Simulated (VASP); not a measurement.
LaZn, 2 atoms in the cell. It takes space group Pm-3m (No. 221, cubic). Conventional cell: a = 3.750 Å, b = 3.750 Å, c = 3.750 Å, α = 90.00°, β = 90.00°, γ = 90.00°. Around La (site symmetry m-3m) lie 8 Zn at 3.25 Å. Around Zn (site symmetry m-3m) lie 8 La at 3.25 Å. 

- Program: VASP 6.6.1
- Task: single point
- Functional: PBE
- Potentials or basis: VASP PAW PBE potentials, release 64 (La, Zn)
- Cutoff: 520 eV
- k mesh: 7 × 7 × 7
- Occupations: gaussian, width 0.1 eV
- Spin: no spin polarisation
- Further INCAR settings: ALGO = Normal; EDIFF = 1.00e-07; NBANDS = 18

Potentials or basis: VASP PAW PBE potentials, release 64 (La, Zn).

Command:

```console
$ python run.py
```

Hardware: 1 thread of Intel(R) Xeon(R) Platinum 8375C CPU @ 2.90GHz (Ice Lake) (shared host).

Question: How long does it take, and how much memory?

Answer: Run time: 23 s on 1 thread of Intel(R) Xeon(R) Platinum 8375C CPU @ 2.90GHz (Ice Lake) (shared host), peak memory 0.17 GiB. Counts: scf iterations 16, k points 20.
